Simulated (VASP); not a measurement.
**TiSb2: how numerical settings change the zone-centre modes**

Aim: test the modes of TiSb2 against the numerical settings. The starting structure is a measured crystal structure from the Crystallography Open Database.

Calculated with VASP 6.6.1; Kohn-Sham DFT with plane waves and PAW; LDA.

## Step 1: The structure

Symmetry: I4/mcm, No. 140, tetragonal system. The conventional cell has a = 6.653 Å, b = 6.653 Å, c = 5.807 Å, α = 90.00°, β = 90.00°, γ = 90.00°. Nearest to Sb lie 1 Sb at 2.85 Å and 4 Ti at 2.92 Å. Nearest to Ti lie 2 Ti at 2.90 Å and 8 Sb at 2.92 Å. Farther neighbours are not listed.

Structure file:

```xyz
6
Lattice="-3.3264 3.3264 2.9036 3.3264 -3.3264 2.9036 3.3264 3.3264 -2.9036" Properties=species:S:1:pos:R:3 pbc="T T T"
Sb    1.0085    2.3179    2.9036
Sb    2.3179   -1.0085    2.9036
Sb    2.3179    1.0085    0.0000
Sb    1.0085    4.3349    0.0000
Ti    0.0000    0.0000    4.3553
Ti    0.0000    0.0000    1.4518
```

## Step 2: Reference modes

The cell comes from a relaxation at this level, not shown (122.99 Å³).

INCAR reads:

```
SYSTEM = TiSb2
PREC = Accurate
ENCUT = 450
EDIFF = 1E-08
NELM = 100
ISMEAR = 1
SIGMA = 0.15
LREAL = .FALSE.
ALGO = Normal
GGA = CA
NBANDS = 28
LORBIT = 11
LWAVE = .FALSE.
LCHARG = .FALSE.
KPAR = 4
IBRION = 8
ISIF = 2
```

POSCAR reads:

```
TiSb2
1.0
   -3.2921279790      3.2921279790      2.8369838616
    3.2921279790     -3.2921279790      2.8369838616
    3.2921279790      3.2921279790     -2.8369838616
Sb Ti
4 2
Direct
    0.8465908203      0.6534091797      0.5000000000
    0.3465908203      0.8465908203      0.1931816407
    0.1534091797      0.3465908203      0.5000000000
    0.6534091797      0.1534091797      0.8068183593
    0.7500000000      0.7500000000      0.0000000000
    0.2500000000      0.2500000000      0.0000000000
```

KPOINTS reads:

```
Automatic mesh
0
Gamma
8 8 8
0 0 0
```

The projector-augmented-wave data sets are Sb and Ti_sv (LDA family, release 64).

Launch:

```
> mpirun -np 4 vasp_std
```

Output:

```text
[banner, memory and clock lines left out]
running    4 mpi-ranks, on    1 nodes
 distrk:  each k-point on    1 cores,    4 groups
 distr:  one band on    1 cores,    1 groups

 POSCAR found type information on POSCAR SbTi
 POSCAR found :  2 types and       6 ions
 LDA part: xc-table for (Slater(with rela. corr.)+CA(PZ))
 , standard interpolation
 POSCAR, INCAR and KPOINTS ok, starting setup
 FFT: planning ... GRIDC
 FFT: planning ... GRID_SOFT
 FFT: planning ... GRID
 WAVECAR not read
 entering main loop
       N       E                     dE             d eps       ncg     rms          rms(c)
DAV:   1     0.415367237935E+03    0.41537E+03   -0.17980E+04  3344   0.138E+03
DAV:   2     0.111706240036E+02   -0.40420E+03   -0.39525E+03  3584   0.402E+02
DAV:   3    -0.368796393199E+02   -0.48050E+02   -0.47154E+02  5448   0.123E+02
DAV:   4    -0.413016020661E+02   -0.44220E+01   -0.43963E+01  5192   0.324E+01
DAV:   5    -0.415635523045E+02   -0.26195E+00   -0.26186E+00  4772   0.644E+00    0.145E+01
DAV:   6    -0.405005216693E+02    0.10630E+01   -0.30844E+01  4756   0.345E+01    0.777E+00
DAV:   7    -0.394075799040E+02    0.10929E+01   -0.11129E+01  4616   0.201E+01    0.507E+00
DAV:   8    -0.392700929925E+02    0.13749E+00   -0.95045E-01  4204   0.684E+00    0.658E-01
DAV:   9    -0.392699607655E+02    0.13223E-03   -0.49838E-02  5004   0.171E+00    0.468E-01
DAV:  10    -0.392694069566E+02    0.55381E-03   -0.71271E-03  5088   0.773E-01    0.771E-02
DAV:  11    -0.392693585683E+02    0.48388E-04   -0.84469E-04  4508   0.235E-01    0.549E-02
DAV:  12    -0.392693529199E+02    0.56484E-05   -0.10958E-04  5016   0.634E-02    0.497E-03
DAV:  13    -0.392693530954E+02   -0.17554E-06   -0.30426E-06  4772   0.127E-02    0.267E-03
DAV:  14    -0.392693530754E+02    0.20028E-07   -0.20818E-07  4988   0.271E-03    0.939E-04
DAV:  15    -0.392693530680E+02    0.73919E-08   -0.33429E-08  3644   0.940E-04
   1 F= -.39269353E+02 E0= -.39270148E+02  d E =0.238572E-02
 Linear response reoptimize wavefunctions to high precision
DAV:   1    -0.392693530701E+02   -0.20264E-08   -0.74439E-09  3468   0.503E-04
DAV:   2    -0.392693530701E+02   -0.81855E-10   -0.63420E-10  2312   0.203E-04
 Linear response DOF=           4
 Linear response progress:
  Degree of freedom:   1/  4
       N       E                     dE             d eps       ncg     rms          rms(c)
RMM:   1    -0.339936383868E-01   -0.33994E-01   -0.11523E-02 16555   0.128E+00
RMM:   2    -0.297636724675E-01    0.42300E-02   -0.70562E-03 18251   0.334E-01    0.643E-02
RMM:   3    -0.298319606775E-01   -0.68288E-04   -0.13513E-03 20365   0.137E-01    0.386E-02
RMM:   4    -0.298587152998E-01   -0.26755E-04   -0.27770E-04 19235   0.736E-02    0.200E-02
RMM:   5    -0.298862041177E-01   -0.27489E-04   -0.95790E-05 20102   0.424E-02    0.545E-03
RMM:   6    -0.298881542117E-01   -0.19501E-05   -0.38487E-05 21993   0.209E-02    0.310E-03
RMM:   7    -0.298929725914E-01   -0.48184E-05   -0.12910E-05 22566   0.105E-02    0.106E-03
RMM:   8    -0.298934230801E-01   -0.45049E-06   -0.45747E-06 22907   0.571E-03    0.599E-04
RMM:   9    -0.298949319583E-01   -0.15089E-05   -0.17176E-06 22009   0.363E-03    0.256E-04
RMM:  10    -0.298954724577E-01   -0.54050E-06   -0.10691E-06 22720   0.224E-03    0.110E-04
RMM:  11    -0.298955899801E-01   -0.11752E-06   -0.55784E-07 22822   0.140E-03    0.629E-05
RMM:  12    -0.298957003096E-01   -0.11033E-06   -0.22762E-07 22906   0.908E-04    0.283E-05
RMM:  13    -0.298958376449E-01   -0.13734E-06   -0.12554E-07 22432   0.639E-04    0.218E-05
RMM:  14    -0.298958046146E-01    0.33030E-07   -0.71275E-08 22782   0.469E-04    0.171E-05
RMM:  15    -0.298957933073E-01    0.11307E-07   -0.55174E-08 22419   0.372E-04    0.126E-05
RMM:  16    -0.298958389304E-01   -0.45623E-07   -0.96731E-08 22726   0.309E-04    0.523E-06
RMM:  17    -0.298958149513E-01    0.23979E-07   -0.75717E-08 22423   0.268E-04    0.772E-06
RMM:  18    -0.298957955764E-01    0.19375E-07   -0.47744E-08 22226   0.243E-04    0.442E-06
RMM:  19    -0.298958337243E-01   -0.38148E-07   -0.71361E-08 21393   0.231E-04    0.560E-06
RMM:  20    -0.298958308569E-01    0.28674E-08   -0.30181E-08 21816   0.219E-04    0.167E-06
 first order change of Fermi-energy  -0.18242E-01
 force on displaced ion       1 direction 1 :  -8.794   0.312   0.000
 Linear response progress:
  Degree of freedom:   2/  4
       N       E                     dE             d eps       ncg     rms          rms(c)
RMM:   1    -0.324337713891E-01   -0.32434E-01   -0.45034E-03 16419   0.121E+00
RMM:   2    -0.297683217602E-01    0.26654E-02   -0.61663E-03 17605   0.306E-01    0.443E-02
RMM:   3    -0.299042017134E-01   -0.13588E-03   -0.11472E-03 20544   0.113E-01    0.259E-02
RMM:   4    -0.299962775728E-01   -0.92076E-04   -0.20171E-04 20403   0.560E-02    0.445E-03
RMM:   5    -0.299948180594E-01    0.14595E-05   -0.65564E-05 21688   0.254E-02    0.300E-03
RMM:   6    -0.300019722029E-01   -0.71541E-05   -0.16441E-05 22007   0.132E-02    0.963E-04
RMM:   7    -0.299996530071E-01    0.23192E-05   -0.59758E-06 22549   0.721E-03    0.381E-04
RMM:   9    -0.300010721653E-01   -0.36905E-06   -0.83431E-07 22457   0.245E-03    0.114E-04
RMM:  10    -0.300013649538E-01   -0.29279E-06   -0.48698E-07 22255   0.152E-03    0.487E-05
RMM:  11    -0.300013371810E-01    0.27773E-07   -0.91420E-08 22586   0.983E-04    0.305E-05
RMM:  12    -0.300014006781E-01   -0.63497E-07   -0.81769E-08 22365   0.671E-04    0.970E-06
RMM:  13    -0.300014084871E-01   -0.78090E-08   -0.81827E-08 22846   0.484E-04    0.979E-06
 first order change of Fermi-energy  -0.11332E-03
 force on displaced ion       1 direction 3 :   0.001  -0.001  -4.721
 Linear response progress:
  Degree of freedom:   3/  4
       N       E                     dE             d eps       ncg     rms          rms(c)
RMM:   1    -0.780863753746E+00   -0.78086E+00    0.75895E+00  8415   0.109E+02
RMM:   2    -0.720716643267E+00    0.60147E-01   -0.51377E-01 15835   0.497E+00    0.156E-01
RMM:   3    -0.720726582136E+00   -0.99389E-05   -0.26050E-02 17952   0.111E+00    0.677E-02
RMM:   4    -0.721583901546E+00   -0.85732E-03   -0.98776E-03 21493   0.484E-01    0.248E-02
RMM:   5    -0.722517880603E+00   -0.93398E-03   -0.32881E-03 21798   0.219E-01    0.175E-02
RMM:   6    -0.722833607505E+00   -0.31573E-03   -0.81128E-04 22216   0.106E-01    0.139E-02
RMM:   7    -0.722970548497E+00   -0.13694E-03   -0.24536E-04 21837   0.600E-02    0.125E-02
RMM:   8    -0.723446062052E+00   -0.47551E-03   -0.85446E-05 20321   0.428E-02    0.355E-03
RMM:   9    -0.723379497661E+00    0.66564E-04   -0.42411E-05 21932   0.240E-02    0.132E-03
RMM:  10    -0.723349235148E+00    0.30263E-04   -0.22819E-05 22006   0.155E-02    0.695E-04
RMM:  11    -0.723328018542E+00    0.21217E-04   -0.13709E-05 21750   0.103E-02    0.301E-04
RMM:  12    -0.723327005678E+00    0.10129E-05   -0.91081E-06 22028   0.757E-03    0.288E-04
RMM:  13    -0.723333992031E+00   -0.69864E-05   -0.68246E-06 21999   0.540E-03    0.184E-04
RMM:  14    -0.723334643887E+00   -0.65186E-06   -0.48888E-06 21974   0.419E-03    0.172E-04
[...]
RMM:  25    -0.723340557232E+00   -0.53708E-07   -0.84170E-07 22430   0.127E-03    0.222E-05
RMM:  26    -0.723340623020E+00   -0.65788E-07   -0.78721E-07 22607   0.121E-03    0.265E-05
RMM:  27    -0.723340617145E+00    0.58750E-08   -0.70155E-07 22597   0.116E-03    0.287E-05
RMM:  28    -0.723340629721E+00   -0.12576E-07   -0.66198E-07 22558   0.112E-03    0.322E-05
RMM:  29    -0.723340645528E+00   -0.15807E-07   -0.59286E-07 22137   0.109E-03    0.381E-05
RMM:  30    -0.723340642743E+00    0.27851E-08   -0.57375E-07 22741   0.105E-03    0.420E-05
RMM:  31    -0.723340658103E+00   -0.15360E-07   -0.44404E-07 22307   0.102E-03    0.406E-05
RMM:  32    -0.723340674443E+00   -0.16339E-07   -0.44900E-07 22400   0.990E-04    0.404E-05
 first order change of Fermi-energy  -0.44378E-03
 force on displaced ion       5 direction 1 : -10.402   0.000  -0.000
 Linear response progress:
  Degree of freedom:   4/  4
       N       E                     dE             d eps       ncg     rms          rms(c)
RMM:   1    -0.649160493355E+00   -0.64916E+00    0.23353E+01  4430   0.113E+02
RMM:   2    -0.595050011338E+00    0.54110E-01   -0.52347E-01  7748   0.469E+00    0.193E-01
RMM:   3    -0.594524798914E+00    0.52521E-03   -0.29522E-02  8726   0.113E+00    0.890E-02
RMM:   4    -0.596133322145E+00   -0.16085E-02   -0.17010E-02 10597   0.477E-01    0.360E-02
RMM:   5    -0.597065426673E+00   -0.93210E-03   -0.23337E-03 10583   0.184E-01    0.109E-02
RMM:   6    -0.597191248797E+00   -0.12582E-03   -0.99630E-04 10944   0.968E-02    0.114E-02
RMM:   7    -0.597320348443E+00   -0.12910E-03   -0.24886E-04 10712   0.530E-02    0.802E-03
RMM:   8    -0.597594230068E+00   -0.27388E-03   -0.87647E-05 10515   0.340E-02    0.195E-03
RMM:   9    -0.597576643966E+00    0.17586E-04   -0.38705E-05 10895   0.192E-02    0.968E-04
RMM:  10    -0.597557497261E+00    0.19147E-04   -0.19875E-05 11217   0.117E-02    0.579E-04
RMM:  11    -0.597544799689E+00    0.12698E-04   -0.10918E-05 10860   0.772E-03    0.470E-04
RMM:  12    -0.597548604513E+00   -0.38048E-05   -0.96377E-06 10602   0.567E-03    0.138E-04
RMM:  13    -0.597552462182E+00   -0.38577E-05   -0.87900E-06 11085   0.412E-03    0.122E-04
RMM:  14    -0.597552641283E+00   -0.17910E-06   -0.65822E-06 10782   0.326E-03    0.511E-05
RMM:  15    -0.597552437855E+00    0.20343E-06   -0.68222E-06 11072   0.264E-03    0.241E-05
RMM:  16    -0.597551822048E+00    0.61581E-06   -0.54214E-06 11171   0.225E-03    0.279E-05
RMM:  17    -0.597551993616E+00   -0.17157E-06   -0.64035E-06 10951   0.198E-03    0.222E-05
RMM:  18    -0.597552315409E+00   -0.32179E-06   -0.45068E-06 10666   0.179E-03    0.141E-05
RMM:  19    -0.597552384388E+00   -0.68979E-07   -0.50954E-06 10929   0.163E-03    0.224E-05
RMM:  20    -0.597552453862E+00   -0.69475E-07   -0.37674E-06 11198   0.151E-03    0.218E-05
RMM:  21    -0.597552671662E+00   -0.21780E-06   -0.45603E-06 11023   0.142E-03    0.431E-05
RMM:  22    -0.597552633152E+00    0.38510E-07   -0.33634E-06 10866   0.134E-03    0.320E-05
RMM:  23    -0.597552645212E+00   -0.12060E-07   -0.41126E-06 11357   0.127E-03    0.383E-05
RMM:  24    -0.597552721416E+00   -0.76204E-07   -0.29830E-06 11324   0.121E-03    0.383E-05
 first order change of Fermi-energy   0.17956E-03
 force on displaced ion       5 direction 3 :  -0.000  -0.000  -9.522
 Linear response finished
```

Run time: 23 min. Hardware: 4 MPI ranks of AMD EPYC 7R43, shared host; peak memory 3.4 GiB.

The logs omit lines about the potential files and the build; timing stands in the text.

(Continued in part 2 of 3.)

[Lines on the potential files, build, host, timing and source positions are cut from VASP's logs without a mark.]

[Logs are printed without paths, hosts, clocks, repeated set-up lines and the standing remarks that a program may print on its own settings, such as how far it seeks lower states.]

[Hosts, paths, dates, database ids (printed as entryN), source tags and the programs' standing remarks are cut or masked in the printed files.]
